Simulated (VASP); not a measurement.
# ScCu (Pm-3m) in VASP: a series of runs

Runs on ScCu. Level: r2SCAN. Tasks: single point, relaxation of volume and atoms at fixed shape.

Everything below comes from runs of VASP 6.6.1. Logs are shortened: lines on timing, memory, paths and dates and some standing lists are left out, and cuts for length are marked.

### Step 1. The cell of the first run

It takes space group Pm-3m (No. 221, cubic). Conventional cell: a = 3.241 Å, b = 3.241 Å, c = 3.241 Å, α = 90.00°, β = 90.00°, γ = 90.00°. Sc (site symmetry m-3m) has 8 Cu at 2.81 Å and 6 Sc at 3.24 Å within 3.7 Å. Within 3.7 Å of Cu (site symmetry m-3m) lie 8 Sc at 2.81 Å and 6 Cu at 3.24 Å.

### Step 2. Single point, r2SCAN

The input, POSCAR:

```
ScCu
1.0
    3.2408441383      0.0000000000      0.0000000000
    0.0000000000      3.2408441383      0.0000000000
    0.0000000000      0.0000000000      3.2408441383
Sc Cu
1 1
Direct
    0.5000000000      0.5000000000      0.5000000000
    0.0000000000      0.0000000000      0.0000000000
```

The input, INCAR.step1:

```
  PREC = Accurate
  ENCUT = 520
  ISMEAR = -1
  SIGMA = 0.15
  LREAL = F
  LASPH = T
  NELM = 100
  NBANDS = 18
  GGA = PE
  ALGO = Normal
  EDIFF = 1E-4
  LWAVE = T
  LCHARG = F
```

The input, INCAR.step2:

```
  PREC = Accurate
  ENCUT = 520
  EDIFF = 1E-6
  ISMEAR = -1
  SIGMA = 0.15
  LREAL = F
  LASPH = T
  NELM = 100
  ALGO = Normal
  ISIF = 2
  LWAVE = F
  LCHARG = F
  METAGGA = R2SCAN
  LMIXTAU = T
  NBANDS = 18
  ISTART = 1
```

The input, KPOINTS:

```
Automatic mesh
0
Gamma
  6 6 6
```

Potentials or basis: VASP PAW PBE potentials, release 64 (Sc_sv, Cu).

Started as:

```console
$ cat potpaw_PBE.64/Sc_sv/POTCAR potpaw_PBE.64/Cu/POTCAR > POTCAR
$ cp INCAR.step1 INCAR
$ mpirun -np 1 vasp_std > vasp.out
$ cp INCAR.step2 INCAR
$ mpirun -np 1 vasp_std > vasp.out
```

OUTCAR:

```text
PREC = Accurate
   ENCUT = 520
   EDIFF = 1E-6
   ISMEAR = -1
   LREAL = F
   LASPH = T
   NELM = 100
   ISIF = 2
   METAGGA = R2SCAN
   ISTART = 1

 ion  position               nearest neighbor table
   1  0.500  0.500  0.500-   2 2.81   2 2.81   2 2.81   2 2.81   2 2.81   2 2.81   2 2.81   2 2.81

   2  0.000  0.000  0.000-   1 2.81   1 2.81   1 2.81   1 2.81   1 2.81   1 2.81   1 2.81   1 2.81

  LATTYP: Found a simple cubic cell.
 ALAT       =     3.2408441383

  Lattice vectors:

 A1 = (   3.2408441383,   0.0000000000,   0.0000000000)
 A2 = (   0.0000000000,   3.2408441383,   0.0000000000)
 A3 = (   0.0000000000,   0.0000000000,   3.2408441383)

Analysis of symmetry for initial positions (statically):
=====================================================================
 Subroutine PRICEL returns:
 Original cell was already a primitive cell.

 Routine SETGRP: Setting up the symmetry group for a
 simple cubic supercell.

 Subroutine GETGRP returns: Found 48 space group operations
 (whereof 48 operations were pure point group operations)
 out of a pool of 48 trial point group operations.

The static configuration has the point symmetry O_h .

Analysis of symmetry for dynamics (positions and initial velocities):
=====================================================================
 Subroutine PRICEL returns:
 Original cell was already a primitive cell.

 Routine SETGRP: Setting up the symmetry group for a
 simple cubic supercell.

 Subroutine GETGRP returns: Found 48 space group operations
 (whereof 48 operations were pure point group operations)
 out of a pool of 48 trial point group operations.

The dynamic configuration has the point symmetry O_h .

 Subroutine INISYM returns: Found 48 space group operations
 (whereof 48 operations are pure point group operations),
 and found     1 'primitive' translations

----------------------------------------------------------------------------------------

                                     Primitive cell

  volume of cell :      34.0388

  direct lattice vectors                    reciprocal lattice vectors
     3.240844138  0.000000000  0.000000000     0.308561584  0.000000000  0.000000000
     0.000000000  3.240844138  0.000000000     0.000000000  0.308561584  0.000000000
     0.000000000  0.000000000  3.240844138     0.000000000  0.000000000  0.308561584

  length of vectors
     3.240844138  3.240844138  3.240844138     0.308561584  0.308561584  0.308561584

  position of ions in fractional coordinates (direct lattice)
     0.500000000  0.500000000  0.500000000
     0.000000000  0.000000000  0.000000000

  ion indices of the primitive-cell ions
   primitive index   ion index
                 1           1
                 2           2

----------------------------------------------------------------------------------------

 KPOINTS: Automatic mesh

Automatic generation of k-mesh.
 Grid dimensions read from file:
 generate k-points for:    6    6    6

 Generating k-lattice:

  Cartesian coordinates                     Fractional coordinates (reciprocal lattice)
     0.051426931  0.000000000  0.000000000     0.166666667  0.000000000  0.000000000
     0.000000000  0.051426931  0.000000000     0.000000000  0.166666667  0.000000000
     0.000000000  0.000000000  0.051426931     0.000000000  0.000000000  0.166666667

  Length of vectors
     0.051426931  0.051426931  0.051426931

  Shift w.r.t. Gamma in fractional coordinates (k-lattice)
     0.000000000  0.000000000  0.000000000

 Subroutine IBZKPT returns following result:
 ===========================================

 Found     20 irreducible k-points:

 Following reciprocal coordinates:
            Coordinates               Weight
  0.000000  0.000000  0.000000      1.000000
  0.166667  0.000000  0.000000      6.000000
  0.333333  0.000000  0.000000      6.000000
  0.500000  0.000000  0.000000      3.000000
  0.166667  0.166667  0.000000     12.000000
  0.333333  0.166667  0.000000     24.000000
[... 12 lines left out ...]
  0.500000  0.500000  0.333333      6.000000
  0.500000  0.500000  0.500000      1.000000
   k-points           NKPTS =     20   k-points in BZ     NKDIM =     20   number of bands    NBANDS=     18
   number of dos      NEDOS =    301   number of ions     NIONS =      2
   total plane-waves  NPLWV =  13824
   dimension x,y,z NGX =    24 NGY =   24 NGZ =   24
   dimension x,y,z NGXF=    48 NGYF=   48 NGZF=   48
   ions per type =               1   1
   NGX,Y,Z   is equivalent  to a cutoff of  12.31, 12.31, 12.31 a.u.
   NGXF,Y,Z  is equivalent  to a cutoff of  24.62, 24.62, 24.62 a.u.
 SYSTEM =  unknown system
   PREC   = accura    normal or accurate (medium, high low for compatibility)
   ISTART =      1    job   : 0-new  1-cont  2-samecut
   ICHARG =      0    charge: 1-file 2-atom 10-const
   ISPIN  =      1    spin polarized calculation?
   LNONCOLLINEAR =      F non collinear calculations
   LSORBIT =      F    spin-orbit coupling
   LASPH  =      T    aspherical Exc in radial PAW
   ENCUT  =  520.0 eV  38.22 Ry    6.18 a.u.   6.03  6.03  6.03*2*pi/ulx,y,z
   NELM   =    100;   NELMIN=  2; NELMDL=  0     # of ELM steps
   EDIFF  = 0.1E-05   stopping-criterion for ELM
   LREAL  =      F    real-space projection
   EDIFFG = 0.1E-04   stopping-criterion for IOM
   NSW    =      0    number of steps for IOM
   IBRION =     -1    ionic relax: 0-MD 1-quasi-New 2-CG
   NFREE  =      0    steps in history (QN), initial steepest desc. (CG)
   ISIF   =      2    stress and relaxation
   ISYM   =      2    0-nonsym 1-usesym 2-fastsym
   POTIM  = 0.5000    time-step for ionic-motion
   TEBEG  =    0.0;   TEEND  =   0.0 temperature during run
   PSTRESS=    0.0 pullay stress
   NELECT =      22.0000    total number of electrons
   NUPDOWN=      -1.0000    fix difference up-down
   EMIN   =  10.00;   EMAX   =-10.00  energy-range for DOS
   EFERMI =   0.00;   METHOD = LEGACY
   ISMEAR =    -1;   SIGMA  =   0.15  broadening in eV -4-tet -1-fermi 0-gaus
   EFERMI_NEDOS =   21; number of points for ismear=-14 and -15
   IALGO  =     38    algorithm
   IMIX   =      4    mixing-type and parameters
     AMIX     =   0.40;   BMIX     =  1.00
     AMIX_MAG =   1.60;   BMIX_MAG =  1.00
  volume/ion in A,a.u.               =      17.02       114.85
  Fermi-wavevector in a.u.,A,eV,Ry     =   1.415438  2.674790 27.258800  2.003465
  Thomas-Fermi vector in A             =   2.536877
   LORBIT       =      0    0 simple, 1 ext, 2 COOP (PROOUT), +10 PAW based schemes
   METAGGA = R2SCAN    functional components
   LHFCALC =     F    Hartree Fock is set to
   AEXX    =    0.0000 exact exchange contribution
   IVDW    =     0    specifies the selected vdW correction
   LEPSILON=     F    determine dielectric tensor
   LRPA    =     F    only Hartree local field effects (RPA)
 non-spin polarized calculation
  energy-cutoff  :      520.00
  volume of cell :       34.04
 maximum number of plane-waves:       931
   NGX = 13   NGY = 13   NGZ = 13

 number of electron      21.9999990 magnetization

 Free energy of the ion-electron system (eV)
  ---------------------------------------------------
  ext. energy  EPLUGINS =         0.00000000
  ---------------------------------------------------
  free energy    TOTEN  =       -22.77197138 eV

  energy without entropy =      -22.65496774  energy(sigma->0) =      -22.71346956

 E-fermi :   5.5537     XC(G=0): -12.0552

 val. band max:        5.5036722080   @ k =   0.3333   0.3333   0.1667
 cond. band min:       5.6326529197   @ k =   0.5000   0.5000   0.0000
 fundamental gap:      0.1289807117
 Fermi energy:         5.5537262415

 k-point     1 :       0.0000    0.0000    0.0000
  band No.  band energies     occupation
      1     -46.1627      2.00000
      2     -23.7079      2.00000
      3     -23.7079      2.00000
      4     -23.7079      2.00000
      5      -1.9471      2.00000
      6       1.5535      2.00000
[... 10 lines left out ...]
     17      12.7692      0.00000
     18      12.7692      0.00000

 k-point     2 :       0.1667    0.0000    0.0000
  band No.  band energies     occupation
      1     -46.1569      2.00000
      2     -23.7712      2.00000
      3     -23.7026      2.00000
      4     -23.7026      2.00000
      5      -1.4745      2.00000
      6       1.6521      2.00000
[... 10 lines left out ...]
     17      13.8918      0.00000
     18      13.8918      0.00000

 k-point     3 :       0.3333    0.0000    0.0000
  band No.  band energies     occupation
      1     -46.1452      2.00000
      2     -23.8958      2.00000
      3     -23.6919      2.00000
      4     -23.6919      2.00000
      5      -0.1868      2.00000
      6       1.8624      2.00000
[... 10 lines left out ...]
     17      16.1980      0.00000
     18      16.1980      0.00000

 k-point     4 :       0.5000    0.0000    0.0000
  band No.  band energies     occupation
      1     -46.1394      2.00000
      2     -23.9572      2.00000
      3     -23.6866      2.00000
      4     -23.6866      2.00000
      5       0.9782      2.00000
      6       1.9753      2.00000
[... 291 lines left out ...]
      4     -23.8380      2.00000
      5       1.8549      2.00000
      6       2.0166      2.00000
[... 10 lines left out ...]
     17      11.1880      0.00000
     18      14.4096      0.00000

 k-point    19 :       0.5000    0.5000    0.3333
  band No.  band energies     occupation
      1     -46.1010      2.00000
      2     -23.8954      2.00000
      3     -23.8954      2.00000
      4     -23.8326      2.00000
      5       1.8638      2.00000
      6       2.0022      2.00000
[... 10 lines left out ...]
     17      10.9279      0.00000
     18      12.8916      0.00000

 k-point    20 :       0.5000    0.5000    0.5000
  band No.  band energies     occupation
      1     -46.0956      2.00000
      2     -23.8879      2.00000
      3     -23.8879      2.00000
      4     -23.8879      2.00000
      5       1.9651      2.00000
      6       1.9651      2.00000
[... 10 lines left out ...]
     17      12.2725      0.00000
     18      12.2725      0.00000

------------------------ aborting loop because EDIFF is reached ----------------------------------------

  FORCE on cell =-STRESS in cart. coord.  units (eV):
  Direction    XX          YY          ZZ          XY          YZ          ZX
  --------------------------------------------------------------------------------------
  -------------------------------------------------------------------------------------
  Total        0.0898065      0.0898065      0.0898065     -0.0000000     -0.0000000     -0.0000000
  in kB        4.2271128      4.2271128      4.2271128     -0.0000000     -0.0000000     -0.0000000
  external PRESSURE =       4.2271128 kB  Pullay stress =       0.0000000 kB

 VOLUME and BASIS-vectors are now :
 -----------------------------------------------------------------------------
  energy-cutoff  :      520.00
  volume of cell :       34.04
      direct lattice vectors                 reciprocal lattice vectors
     3.240844138  0.000000000  0.000000000     0.308561584  0.000000000  0.000000000
     0.000000000  3.240844138  0.000000000     0.000000000  0.308561584  0.000000000
     0.000000000  0.000000000  3.240844138     0.000000000  0.000000000  0.308561584

 POSITION                                       TOTAL-FORCE (eV/Angst)
 -----------------------------------------------------------------------------------
      1.62042      1.62042      1.62042         0.000000      0.000000      0.000000
      0.00000      0.00000      0.00000         0.000000      0.000000      0.000000
 -----------------------------------------------------------------------------------
    total drift:                                0.000000      0.000000     -0.000000

  FREE ENERGIE OF THE ION-ELECTRON SYSTEM (eV)
  ---------------------------------------------------
  free  energy   TOTEN  =       -22.7719713849 eV

  energy  without entropy=      -22.6549677396  energy(sigma->0) =      -22.71346956
```

Wall time 45 s (1 thread of Intel Xeon Platinum 8259CL at 2.50GHz (Skylake/Cascade Lake), shared host); peak memory 0.15 GiB.

What came out:

- Free energy: -22.7720 eV
- Pressure: 0.4 GPa
- Band gap on the k mesh: zero (bands 11 and 12 overlap by 2.27 eV)

Caveat: the PAW data sets were made with another functional, which shifts forces and pressure a little.

### Step 3. Relaxation of volume and atoms at fixed shape, r2SCAN

This run uses another cell than the first one, of 17.26 Å³/atom.

The input, POSCAR:

```
ScCu
1.0
    3.2560000000      0.0000000000      0.0000000000
    0.0000000000      3.2560000000      0.0000000000
    0.0000000000      0.0000000000      3.2560000000
Sc Cu
1 1
Direct
    0.5000000000      0.5000000000      0.5000000000
    0.0000000000      0.0000000000      0.0000000000
```

The input, INCAR.step1:

```
ALGO     = Normal         # electronic algorithm
EDIFF    = 1E-4           # SCF threshold, eV
ENCUT    = 600            # plane-wave cutoff, eV
GGA      = PE             # functional
ISMEAR   = -1             # smearing method
LASPH    = T              # aspherical terms in the spheres
LCHARG   = F              # write CHGCAR
LREAL    = F              # projectors in reciprocal space
LWAVE    = T              # write WAVECAR
NELM     = 60             # most SCF steps
PREC     = Accurate       # precision mode
SIGMA    = 0.15           # smearing width, eV
```

The input, INCAR.step2:

```
ALGO     = Normal         # electronic algorithm
EDIFF    = 1E-6           # SCF threshold, eV
EDIFFG   = -0.001         # ionic threshold
ENCUT    = 600            # plane-wave cutoff, eV
IBRION   = 2              # ionic algorithm
ISIF     = 8              # what is computed and relaxed
ISMEAR   = -1             # smearing method
ISTART   = 1            
LASPH    = T              # aspherical terms in the spheres
LCHARG   = F              # write CHGCAR
LMIXTAU  = T            
LREAL    = F              # projectors in reciprocal space
LWAVE    = F              # write WAVECAR
METAGGA  = R2SCAN         # meta-GGA
NELM     = 60             # most SCF steps
NSW      = 60             # ionic steps
PREC     = Accurate       # precision mode
SIGMA    = 0.15           # smearing width, eV
```

The input, KPOINTS:

```
k-points
0
Gamma
  6 6 6
```

Potentials or basis: VASP PAW PBE potentials, release 64 (Sc_sv, Cu).

Started as:

```console
$ cat potpaw_PBE.64/Sc_sv/POTCAR potpaw_PBE.64/Cu/POTCAR > POTCAR
$ cp INCAR.step1 INCAR
$ mpirun -np 1 vasp_std > vasp.out
$ cp INCAR.step2 INCAR
$ mpirun -np 1 vasp_std > vasp.out
```

Run time: 3.9 min. Hardware: 1 thread of Intel Xeon Platinum 8259CL at 2.50GHz (Skylake/Cascade Lake), shared host; peak memory 0.17 GiB.

It converged, with:

* Free energy: -22.7731 eV
* Relaxed volume: 17.12 Å³/atom
* Relaxed cell: a = 3.247 Å, b = 3.247 Å, c = 3.247 Å, α = 90.00°, β = 90.00°, γ = 90.00°
* Space group after relaxing (to 0.1 Å): Pm-3m (No. 221)
* Energy gained by relaxing: 0.3 meV/atom
* Ionic steps: 6
* Pressure after relaxing: 0.0 GPa
* Band gap on the k mesh: zero (bands 11 and 12 overlap by 2.25 eV)

The path:
```csv
step,energy change (eV),largest force (eV/Å),pressure (GPa),volume (Å³)
1,0.0000,0.0000,-0.77,34.52
2,-0.0005,0.0000,0.50,34.11
3,-0.0007,0.0000,-0.09,34.24
4,-0.0007,0.0000,0.15,34.22
5,-0.0007,0.0000,0.02,34.23
6,-0.0007,0.0000,-0.01,34.24
```

Final structure:
```
Sc Cu
1.0
     3.24721    0.00000    0.00000
     0.00000    3.24721    0.00000
     0.00000    0.00000    3.24721
Sc Cu
1 1
Direct
  0.50000 0.50000 0.50000
  0.00000 0.00000 0.00000
```

Levels at points of the mesh, in eV from the Fermi level:
| k point | band 7 | band 8 | band 9 | band 10 | band 11 | band 12 | band 13 | band 14 | band 15 |
| --- | --- | --- | --- | --- | --- | --- | --- | --- | --- |
| (0.00, 0.00, 0.00) | -3.98 | -3.07 | -3.07 | -3.07 | 0.76 | 0.76 | 3.51 | 3.51 | 3.51 |
| (0.50, 0.00, 0.00) | -3.40 | -3.20 | -3.20 | -2.97 | -2.16 | 0.57 | 1.63 | 1.63 | 3.42 |
| (0.50, 0.50, 0.00) | -3.41 | -3.41 | -2.73 | -1.81 | 0.07 | 0.07 | 1.15 | 2.80 | 2.80 |
| (0.50, 0.50, 0.50) | -3.57 | -2.72 | -2.72 | -1.49 | -1.49 | -1.49 | 3.47 | 4.30 | 4.30 |

Caveat: the PAW data sets were made with another functional, which shifts forces and pressure a little.

The gap in the log of VASP goes by the Fermi energy; the results here count the filled bands.